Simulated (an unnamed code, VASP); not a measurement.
# Cross-check of Mg (Magnesium) between VASP and the unnamed code, part 2 of 2

One calculation is typed for both programs; each brings its own data sets. How far apart do they land? The structure shown comes from an earlier run, which isn't shown and may have moved the atoms alone.

VASP 6.6.1 and the unnamed code.

So far: The structure; the unnamed code: elastic constants, LDA.

**3. VASP: elastic constants, LDA**

Level of this step: LDA; plane waves and PAW (Mg) (VASP).

The same cell, functional (in two slightly different forms), mesh and smearing now go to VASP, with its own data sets.

Lines of VASP's logs that name or quote its potential files are left out.

Input file INCAR:

```
SYSTEM = Mg
PREC = Accurate
ENCUT = 600
EDIFF = 1E-08
NELM = 120
ISMEAR = 0
SIGMA = 0.1
LREAL = .FALSE.
ALGO = Normal
GGA = CA
NBANDS = 8
LORBIT = 11
LWAVE = .FALSE.
LCHARG = .FALSE.
ISIF = 3
IBRION = 6
NFREE = 2
POTIM = 0.015
NSW = 1
LASPH = .TRUE.
GGA_COMPAT = .FALSE.
KPAR = 2
```

Input file POSCAR:

```
Mg
1.0
    3.1384367922      0.0000000000      0.0000000000
   -1.5692183961      2.7179659902      0.0000000000
    0.0000000000      0.0000000000      5.0831492487
Mg
2
Direct
    0.3333333333      0.6666666667      0.2500000000
    0.6666666667      0.3333333333      0.7500000000
```

Input file KPOINTS:

```
Automatic mesh
0
Gamma
9 9 4
0 0 0
```

Potentials, in the order of the species: Mg (LDA family, release 64).

Command:

```bash
mpirun -np 2 vasp_std
```

Numbers of over 12 decimals in the logs are rounded to 6 here.

Output:

```text
[banner, memory and clock lines left out]
running    2 mpi-ranks, on    1 nodes
 distrk:  each k-point on    1 cores,    2 groups
 distr:  one band on    1 cores,    1 groups

 POSCAR found type information on POSCAR Mg
 POSCAR found :  1 types and       2 ions
 LDA part: xc-table for (Slater(with rela. corr.)+CA(PZ))
 , standard interpolation
 POSCAR, INCAR and KPOINTS ok, starting setup
 FFT: planning ... GRIDC
 FFT: planning ... GRID_SOFT
 FFT: planning ... GRID
 WAVECAR not read
 entering main loop
       N       E                     dE             d eps       ncg     rms          rms(c)
DAV:   1    -0.850126019085E+00   -0.85013E+00   -0.14702E+03   576   0.402E+02
DAV:   2    -0.362302124925E+01   -0.27729E+01   -0.27234E+01   776   0.239E+01
DAV:   3    -0.363987252672E+01   -0.16851E-01   -0.16849E-01   824   0.231E+00
DAV:   4    -0.363990326775E+01   -0.30741E-04   -0.30741E-04   808   0.884E-02
DAV:   5    -0.363990341586E+01   -0.14811E-06   -0.14803E-06   760   0.410E-03    0.930E-01
DAV:   6    -0.362831872358E+01    0.11585E-01   -0.57329E-04   720   0.149E-01    0.591E-01
DAV:   7    -0.361917763864E+01    0.91411E-02   -0.19898E-03   632   0.273E-01    0.295E-02
DAV:   8    -0.361916960171E+01    0.80369E-05   -0.14718E-05   888   0.221E-02    0.644E-03
DAV:   9    -0.361916865974E+01    0.94197E-06   -0.64530E-07   664   0.417E-03    0.584E-04
DAV:  10    -0.361916864609E+01    0.13648E-07   -0.24030E-09   792   0.352E-04    0.110E-04
DAV:  11    -0.361916864645E+01   -0.36114E-09   -0.80300E-11   448   0.705E-05
   1 F= -.36191686E+01 E0= -.36167070E+01  d E =-.492331E-02
[... from here on, the cycles between the ionic steps are left out ...]
   2 F= -.36151600E+01 E0= -.36129529E+01  d E =-.441418E-02
   3 F= -.36185319E+01 E0= -.36159376E+01  d E =-.518857E-02
   4 F= -.36151794E+01 E0= -.36129686E+01  d E =-.442162E-02
   5 F= -.36185982E+01 E0= -.36160923E+01  d E =-.501181E-02
   6 F= -.36151752E+01 E0= -.36124638E+01  d E =-.542279E-02
   7 F= -.36180137E+01 E0= -.36162546E+01  d E =-.351815E-02
   8 F= -.36182865E+01 E0= -.36158196E+01  d E =-.493393E-02
   9 F= -.36182865E+01 E0= -.36158196E+01  d E =-.493393E-02
  10 F= -.36182275E+01 E0= -.36155523E+01  d E =-.535033E-02
  11 F= -.36182275E+01 E0= -.36155522E+01  d E =-.535040E-02
  12 F= -.36182353E+01 E0= -.36155540E+01  d E =-.536274E-02
  13 F= -.36182353E+01 E0= -.36155539E+01  d E =-.536281E-02
  14 F= -.36190841E+01 E0= -.36166222E+01  d E =-.492387E-02
  15 F= -.36190841E+01 E0= -.36166222E+01  d E =-.492387E-02
  16 F= -.36188020E+01 E0= -.36163418E+01  d E =-.492030E-02
 Finite differences progress:
  Degree of freedom:   8/  8
  Displacement:        1/  2
  Total:              15/ 16
 bond charge predicted
       N       E                     dE             d eps       ncg     rms          rms(c)
DAV:   1    -0.361888485004E+01   -0.82845E-04   -0.51404E-02   704   0.108E+00    0.388E-02
DAV:   2    -0.361881751322E+01    0.67337E-04   -0.96344E-04   896   0.154E-01    0.193E-02
DAV:   3    -0.361880119619E+01    0.16317E-04   -0.12763E-04   792   0.331E-02    0.694E-03
DAV:   4    -0.361880200912E+01   -0.81294E-06   -0.46379E-06   792   0.139E-02    0.110E-03
DAV:   5    -0.361880200264E+01    0.64857E-08   -0.55605E-08   984   0.952E-04
  17 F= -.36188020E+01 E0= -.36163419E+01  d E =-.492030E-02
 Finite differences progress:
  Degree of freedom:   8/  8
  Displacement:        2/  2
  Total:              16/ 16
```

Hardware: 2 MPI ranks of Intel Xeon 6975P-C (Granite Rapids), shared host.

Parts of OUTCAR (step 3):

```text
ion  position               nearest neighbor table
   1  0.333  0.667  0.250-   2 3.12   2 3.12   2 3.12   2 3.12   2 3.12   2 3.12
   2  0.667  0.333  0.750-   1 3.12   1 3.12   1 3.12   1 3.12   1 3.12   1 3.12

  LATTYP: Found a hexagonal cell.
 ALAT       =     3.1384367922
 C/A-ratio  =     1.6196436587

 Subroutine GETGRP returns: Found 24 space group operations
 (whereof 12 operations were pure point group operations)

The static configuration has the point symmetry D_3d.
 The point group associated with its full space group is D_6h.

 Found     36 irreducible k-points:

   k-points           NKPTS =     36   k-points in BZ     NKDIM =     36   number of bands    NBANDS=      8

   dimension x,y,z NGX =    28 NGY =   28 NGZ =   42
   dimension x,y,z NGXF=    56 NGYF=   56 NGZF=   84

   ENCUT  =  600.0 eV  44.10 Ry    6.64 a.u.   6.27  6.27 10.15*2*pi/ulx,y,z

   NELECT =       4.0000    total number of electrons

 k-points in reciprocal lattice and weights: Automatic mesh
   0.00000000  0.00000000  0.00000000       0.003
   0.11111111 -0.00000000  0.00000000       0.019
   0.22222222  0.00000000  0.00000000       0.019
   0.33333333 -0.00000000  0.00000000       0.019
   0.44444444  0.00000000  0.00000000       0.019
   0.11111111  0.11111111  0.00000000       0.019
   0.22222222  0.11111111  0.00000000       0.037
   0.33333333  0.11111111  0.00000000       0.037
   0.44444444  0.11111111  0.00000000       0.019
[...]
0.33333333  0.22222222  0.50000000       0.037
   0.33333333  0.33333333  0.50000000       0.006

 average (electrostatic) potential at core
       1 -38.9815       2 -38.9814

 E-fermi :   2.6520

 k-point     1 :       0.0000    0.0000    0.0000
  band No.  band energies     occupation
      1      -4.3961      2.00000
      2       1.0399      2.00000
      3       1.5232      2.00000
      4      13.9757      0.00000
      5      13.9757      0.00000
      6      14.1297      0.00000
      7      14.1297      0.00000
      8      14.9368      0.00000

 k-point     2 :       0.1111   -0.0000    0.0000
  band No.  band energies     occupation
      1      -4.1445      2.00000
      2       1.2679      2.00000
      3       1.7666      2.00000
      4      10.7961      0.00000
      5      12.3934      0.00000
      6      13.2062      0.00000
      7      15.6312      0.00000
      8      15.7933      0.00000

 k-point     3 :       0.2222    0.0000    0.0000
  band No.  band energies     occupation
      1      -3.3940      2.00000
      2       1.9527      2.00000
      3       2.4758      1.98728
      4       7.4579      0.00000
      5      11.1490      0.00000
      6      11.4634      0.00000
      7      12.3034      0.00000
      8      13.8378      0.00000

  Total       -0.1022739     -0.1022739     -0.0891768      0.0000000      0.0000000      0.0000000
  in kB       -3.7790732     -3.7790732     -3.2951274      0.0000000      0.0000000      0.0000000
  external PRESSURE =      -3.6177579 kB  Pullay stress =       0.0000000 kB

  energy-cutoff  :      600.00
  volume of cell :       43.36
      direct lattice vectors                 reciprocal lattice vectors
     3.138436792  0.000000000  0.000000000     0.318629963  0.183961095  0.000000000
    -1.569218396  2.717965990  0.000000000     0.000000000  0.367922190  0.000000000
     0.000000000  0.000000000  5.083149249     0.000000000  0.000000000  0.196728436

 POSITION                                       TOTAL-FORCE (eV/Angst)
 -----------------------------------------------------------------------------------
     -0.00000      1.81198      1.25579         0.000000     -0.000000      0.048873
      1.56922      0.90599      3.81236        -0.000000      0.000000     -0.048873
 -----------------------------------------------------------------------------------
    total drift:                                0.000000      0.000000      0.000028

  FREE ENERGIE OF THE ION-ELECTRON SYSTEM (eV)
  ---------------------------------------------------
  free  energy   TOTEN  =        -3.6188020026 eV

  energy  without entropy=       -3.6138817002  energy(sigma->0) =       -3.61634185

  SYMMETRIZED ELASTIC MODULI (kBar)
 Direction    XX          YY          ZZ          XY          YZ          ZX
 --------------------------------------------------------------------------------
 XX         767.1623    178.2713    202.1424      0.0000     -0.0000      0.0000
 YY         178.2713    767.1623    202.1424      0.0000     -0.0000      0.0000
 ZZ         202.1424    202.1424    855.1514      0.0000     -0.0000      0.0000
 XY           0.0000      0.0000      0.0000    294.4455      0.0000      0.0000
 YZ           0.0000     -0.0000     -0.0000      0.0000    285.7489      0.0000
 ZX           0.0000      0.0000     -0.0000      0.0000      0.0000    285.7489
 --------------------------------------------------------------------------------

 Eigenvectors and eigenvalues of the dynamical matrix
 ----------------------------------------------------

   1 f  =    8.094770 THz    50.860937 2PiTHz  270.012448 cm-1    33.477262 meV
             X         Y         Z           dx          dy          dz
     -0.000000  1.811977  1.270787     0.000000    0.000000   -0.707107
      1.569218  0.905989  3.812362     0.000000    0.000000    0.707107

   2 f  =    3.889219 THz    24.436685 2PiTHz  129.730389 cm-1    16.084511 meV
             X         Y         Z           dx          dy          dz
     -0.000000  1.811977  1.270787     0.707107    0.000000    0.000000
      1.569218  0.905989  3.812362    -0.707107    0.000000    0.000000

   3 f  =    3.889219 THz    24.436685 2PiTHz  129.730389 cm-1    16.084511 meV
             X         Y         Z           dx          dy          dz
     -0.000000  1.811977  1.270787     0.000000    0.707107    0.000000
      1.569218  0.905989  3.812362     0.000000   -0.707107    0.000000

   4 f  =    0.000000 THz     0.000000 2PiTHz    0.000000 cm-1     0.000000 meV
             X         Y         Z           dx          dy          dz
     -0.000000  1.811977  1.270787     0.707107    0.000000    0.000000
      1.569218  0.905989  3.812362     0.707107    0.000000    0.000000

   5 f  =    0.000000 THz     0.000000 2PiTHz    0.000000 cm-1     0.000000 meV
             X         Y         Z           dx          dy          dz
     -0.000000  1.811977  1.270787     0.000000   -0.000000    0.707107
      1.569218  0.905989  3.812362     0.000000    0.000000    0.707107

   6 f/i=    0.000000 THz     0.000000 2PiTHz    0.000001 cm-1     0.000000 meV
             X         Y         Z           dx          dy          dz
     -0.000000  1.811977  1.270787     0.000000   -0.707107   -0.000000
      1.569218  0.905989  3.812362     0.000000   -0.707107    0.000000

 ELASTIC MODULI CONTR FROM IONIC RELAXATION (kBar)
 Direction    XX          YY          ZZ          XY          YZ          ZX
 --------------------------------------------------------------------------------
 XX         -50.8598     50.8598      0.0000      0.0000      0.0000      0.0000
 YY          50.8598    -50.8598     -0.0000     -0.0000      0.0000      0.0000
 ZZ           0.0000     -0.0000     -0.0000     -0.0000      0.0000      0.0000
 XY           0.0000     -0.0000     -0.0000    -50.8598      0.0000      0.0000
 YZ           0.0000      0.0000      0.0000      0.0000      0.0000      0.0000
 ZX           0.0000      0.0000      0.0000      0.0000      0.0000      0.0000
 --------------------------------------------------------------------------------

 TOTAL ELASTIC MODULI (kBar)
 Direction    XX          YY          ZZ          XY          YZ          ZX
 --------------------------------------------------------------------------------
 XX         716.3024    229.1312    202.1424      0.0000     -0.0000      0.0000
 YY         229.1312    716.3024    202.1424     -0.0000     -0.0000      0.0000
 ZZ         202.1424    202.1424    855.1514      0.0000     -0.0000      0.0000
 XY           0.0000     -0.0000     -0.0000    243.5856      0.0000      0.0000
 YZ           0.0000     -0.0000     -0.0000      0.0000    285.7489      0.0000
 ZX           0.0000      0.0000     -0.0000      0.0000      0.0000    285.7489
 --------------------------------------------------------------------------------

 total charge
# of ion       s       p       d       tot
------------------------------------------
    1        0.222   0.139   0.013   0.375
    2        0.222   0.139   0.013   0.375
--------------------------------------------------
tot          0.445   0.279   0.026   0.750

[... 3 further parts left out ...]
```

The k-mesh is coarse for a metal.

Levels, forces or a CONTCAR printed for this step are those of its last displaced cell, not of the structure at rest.

**4. Comparison**

Known differences besides the potentials themselves: the two LDA forms differ slightly; the data sets hold 20 valence electrons in the unnamed code (on its default PAW (the set named soft_2) files) and 4 in VASP; the cutoff is 260 eV in the unnamed code and 600 eV in VASP; VASP's log shows a relativistic correction to its local exchange, the unnamed code's none; VASP takes each elastic constant from one size of strain, the unnamed code from those that its log lists; the unnamed code's log warns that its cutoff lies below the recommended one. Total energies have different zeros and are not compared.

Both answers:

| quantity | unnamed code | VASP | difference |
| --- | --- | --- | --- |
| C11 (GPa) | 70.2 | 71.6 | -2.02 % |
| C22 (GPa) | 70.2 | 71.6 | -2.02 % |
| C33 (GPa) | 84.3 | 85.5 | -1.38 % |
| C12 (GPa) | 22.3 | 22.9 | -2.59 % |
| C13 (GPa) | 22.8 | 20.2 | +12.65 % |
| C23 (GPa) | 22.8 | 20.2 | +12.65 % |
| C44 (GPa) | 32.7 | 28.6 | +14.60 % |
| C55 (GPa) | 32.7 | 28.6 | +14.60 % |
| C66 (GPa) | 23.9 | 24.4 | -1.76 % |

**5. What came out**

| Quantity | Value |
| --- | --- |
| difference in C44 (elastic constants, LDA) | 15 % |

What this shows: The difference in C44 is 15 % (elastic constants, LDA), beyond the 5 % picked in this series as the mark of a large difference. The data sets hold unlike numbers of valence electrons (20 in the unnamed code and 4 in VASP), so part of the differences may come from the potentials. How closely two codes agree says nothing of how well the functional describes the real material.

[Lines on the potential files, build, host, timing and source positions are cut from VASP's logs without a mark.]

[Logs are printed without paths, hosts, clocks, repeated set-up lines and the standing remarks that a program may print on its own settings, such as how far it seeks lower states.]

[Hosts, paths, dates, database ids (printed as entryN), source tags and the programs' standing remarks are cut or masked in the printed files.]

[VASP runs that did not converge can be left out without a line of their own.]
